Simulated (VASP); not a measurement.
# Lattice of ScAgTe4Pb2 across functionals, part 4 of 4

How much does the cell of ScAgTe4Pb2 depend on the functional? The cell is invented: it takes the structure of a Materials Project entry for AgSbPb2S4 (space group 139 there), with some of its atoms replaced by other elements, volume scaled by an estimate. It may not be a known or stable phase.

VASP 6.6.1, plane waves and PAW; the level of theory is named at each step.

So far. Step 5 (Relaxation with LDA): It ends at 28.91 Å³/atom, -8.8 % from the start, with -0.03 GPa left. The conventional cell has a = 6.114 and c = 12.374 Å. Step 6 (Relaxation with PBEsol): It ends at 29.76 Å³/atom, -6.1 % from the start, with -0.03 GPa left. The conventional cell has a = 6.167 and c = 12.518 Å.

### 7. Relaxation with r2SCAN

This step: r2SCAN; plane waves and PAW (Pb_d, Te, Ag, Sc_sv); invented cell (VASP 6.6.1).

r2SCAN adds the kinetic-energy density, costs more than a GGA and is run with LASPH.

Input file INCAR:

```
SYSTEM = ScAgTe4Pb2
PREC = Accurate
ENCUT = 520
EDIFF = 1E-06
NELM = 100
ISMEAR = -1
SIGMA = 0.05
LREAL = .FALSE.
ALGO = Normal
METAGGA = R2SCAN
LASPH = .TRUE.
NBANDS = 45
LORBIT = 11
LWAVE = .FALSE.
LCHARG = .FALSE.
KPAR = 4
IBRION = 2
NSW = 60
ISIF = 3
EDIFFG = -0.01
```

Input file POSCAR:

```
ScAgTe4Pb2
1.0
   -3.1359448025      3.1359448025      6.4460140662
    3.1359448025     -3.1359448025      6.4460140662
    3.1359448025      3.1359448025     -6.4460140662
Pb Te Ag Sc
2 4 1 1
Direct
    0.2500000000      0.7500000000      0.5000000000
    0.7500000000      0.2500000000      0.5000000000
    0.0000000000      0.5000000000      0.5000000000
    0.2748415083      0.2748415083      0.0000000000
    0.5000000000      0.0000000000      0.5000000000
    0.7251584917      0.7251584917      0.0000000000
    0.0000000000      0.0000000000      0.0000000000
    0.5000000000      0.5000000000      0.0000000000
```

Input file KPOINTS:

```
Automatic mesh
0
Gamma
5 5 5
0 0 0
```

The projector-augmented-wave data sets are Pb_d, Te, Ag and Sc_sv (PBE family, release 64).

The run is started by

```console
$ mpirun -np 4 vasp_std
```

The log of the run:

```text
[banner, memory and clock lines left out]
running    4 mpi-ranks, on    1 nodes
[...]
[... a notice as in an earlier step ...]

 LDA part: xc-table for (None), standard interpolation
 POSCAR, INCAR and KPOINTS ok, starting setup
[...]
entering main loop
       N       E                     dE             d eps       ncg     rms          rms(c)
DAV:   1     0.613617982041E+03    0.61362E+03   -0.32269E+04  1628   0.159E+03
DAV:   2    -0.158279540569E+03   -0.77190E+03   -0.75960E+03  1620   0.465E+02
DAV:   3    -0.263286184693E+03   -0.10501E+03   -0.10207E+03  2280   0.188E+02
DAV:   4    -0.269652521321E+03   -0.63663E+01   -0.63117E+01  2328   0.476E+01
[...]
DAV:  16    -0.251908339194E+03   -0.29685E-05   -0.73043E-06  1793   0.221E-02    0.318E-02
DAV:  17    -0.251908336503E+03    0.26908E-05   -0.19269E-05  2000   0.385E-02    0.254E-02
DAV:  18    -0.251908337372E+03   -0.86892E-06   -0.24291E-06  1401   0.835E-03
   1 F= -.25190834E+03 E0= -.25190830E+03  d E =-.251908E+03
[... from here on, the cycles between the ionic steps are left out ...]
   2 F= -.25191365E+03 E0= -.25191361E+03  d E =-.531180E-02
   3 F= -.25191402E+03 E0= -.25191398E+03  d E =-.568033E-02
   4 F= -.25191402E+03 E0= -.25191398E+03  d E =-.567946E-02
[...]
N       E                     dE             d eps       ncg     rms          rms(c)
DAV:   1    -0.251914753949E+03   -0.73639E-03   -0.24022E-02  1675   0.872E-01    0.851E-02
DAV:   2    -0.251914734637E+03    0.19312E-04   -0.13604E-03  2195   0.236E-01    0.386E-02
DAV:   3    -0.251914707634E+03    0.27004E-04   -0.80859E-05  2404   0.674E-02    0.227E-02
 hard stop encountered!  aborting job ...
|                                                                             |
|           W    W    AA    RRRRR   N    N  II  N    N   GGGG   !!!           |
|           W    W   A  A   R    R  NN   N  II  NN   N  G    G  !!!           |
|           W    W  A    A  R    R  N N  N  II  N N  N  G       !!!           |
|           W WW W  AAAAAA  RRRRR   N  N N  II  N  N N  G  GGG   !            |
|           WW  WW  A    A  R   R   N   NN  II  N   NN  G    G                |
|           W    W  A    A  R    R  N    N  II  N    N   GGGG   !!!           |
|                                                                             |
|     The electronic self-consistency was not achieved in the given           |
|     number of steps (NELM). The forces and other quantities evaluated       |
|     might not be reliable so examine the results carefully. If you find     |
|     spurious results, we suggest increasing NELM, if you were close to      |
|     convergence or switching to a different ALGO or adjusting the           |
|     density mixing parameters otherwise.                                    |
|                                                                             |

 soft stop encountered!  aborting job ...
```

Run time: 31 min. Hardware: 4 MPI ranks of AMD EPYC 7R43, shared host.

The run was stopped at its time limit, by a STOPCAR file.

By then 4 ionic steps had been finished.

More ranks or a longer limit would be the way on, or going on from the last geometry.

### 8. Relaxation with PBE + D3(BJ)

This step: PBE with D3(BJ); plane waves and PAW (Pb_d, Te, Ag, Sc_sv); invented cell (VASP 6.6.1).

A dispersion term adds the long-range attraction that semilocal functionals lack. D3 with Becke-Johnson damping keeps a finite attraction at short range.

Changes to INCAR since step 7:

```diff
@@ -9,4 +9,4 @@
 ALGO = Normal
-METAGGA = R2SCAN
-LASPH = .TRUE.
+GGA = PE
+IVDW = 12
 NBANDS = 45
```

POSCAR is that of step 7.

KPOINTS is that of step 7.

The run is started by

```console
$ mpirun -np 4 vasp_std
```

The log of the run:

```text
[... set-up lines as in an earlier step ...]
 entering main loop
       N       E                     dE             d eps       ncg     rms          rms(c)
[... 14 cycles as in an earlier step ...]
   1 F= -.35875333E+02 E0= -.35874893E+02  d E =-.358753E+02
[... from here on, the cycles between the ionic steps are left out ...]
   2 F= -.35951715E+02 E0= -.35951133E+02  d E =-.763817E-01
   3 F= -.35958477E+02 E0= -.35957932E+02  d E =-.831435E-01
   4 F= -.35961994E+02 E0= -.35961464E+02  d E =-.351780E-02
   5 F= -.35969721E+02 E0= -.35969217E+02  d E =-.112439E-01
   6 F= -.35972925E+02 E0= -.35972426E+02  d E =-.144487E-01
   7 F= -.35973619E+02 E0= -.35973125E+02  d E =-.151421E-01
[...]
hard stop encountered!  aborting job ...
[...]
soft stop encountered!  aborting job ...
   8 F= -.35974308E+02 E0= -.35973869E+02  d E =-.878901E-03
 deleting file STOPCAR
```

The job ended after 11 min (4 MPI ranks; peak memory 2.7 GiB).

The run was stopped at its time limit, by a STOPCAR file.

By then 7 ionic steps had been finished.

More ranks or a longer limit would be the way on, or going on from the last geometry.

### 9. The cells as a table

This step: relaxed cells at several levels; plane waves and PAW; invented cell (VASP 6.6.1).

This step runs nothing: it gathers the runs above.

Lengths are those of the conventional cell; cost is the wall time of each run, as given at its step, times its ranks, without the set-up around it. Results by level, by row:

```
 level  volume (Å³/atom)  change from the start (%)  a (Å)  c (Å)  cost (core minutes)
   PBE             31.68                       -0.1  6.272  12.89                 26.7
   LDA             28.91                       -8.8  6.114  12.37                 60.6
PBEsol             29.76                       -6.1  6.167  12.52                 61.3
```

### 10. What came out

| Property | Result |
| --- | --- |
| volume, PBE | 31.68 Å³/atom |
| volume, LDA | 28.91 Å³/atom |
| volume, PBEsol | 29.76 Å³/atom |

**Reading.** For ScAgTe4Pb2 the levels give volumes between 28.91 Å³/atom (LDA) and 31.68 Å³/atom (PBE), a spread of 9.6 %, while the cost of the finished runs spans a factor of 2.3. The costs hold the number of ionic steps as well as the price of the functional. Within 0.02 Å all end in space group I4/mmm; the runs can't lower the symmetry of the start. Spin-orbit coupling is left out. Not obtained: r2SCAN, because the run hit its time limit. Not obtained: PBE + D3(BJ), because the run hit its time limit. Each is a single relaxation on the plane waves of the start cell, so larger changes of volume carry a basis-set error that was not tested here. Zero-point and thermal expansion are not included. Nothing here tests the cell against competing phases.

[Lines on the potential files, build, host, timing and source positions are cut from VASP's logs without a mark.]

[Logs are printed without paths, hosts, clocks, repeated set-up lines and the standing remarks that a program may print on its own settings, such as how far it seeks lower states.]

[Hosts, paths, dates, database ids (printed as entryN), source tags and the programs' standing remarks are cut or masked in the printed files.]

[A measured line is paired with the nearest computed mode of its activity, which favours agreement.]

[In band tables of VASP the shares of atoms and orbitals are scaled to a sum of 1 inside the atoms' spheres.]
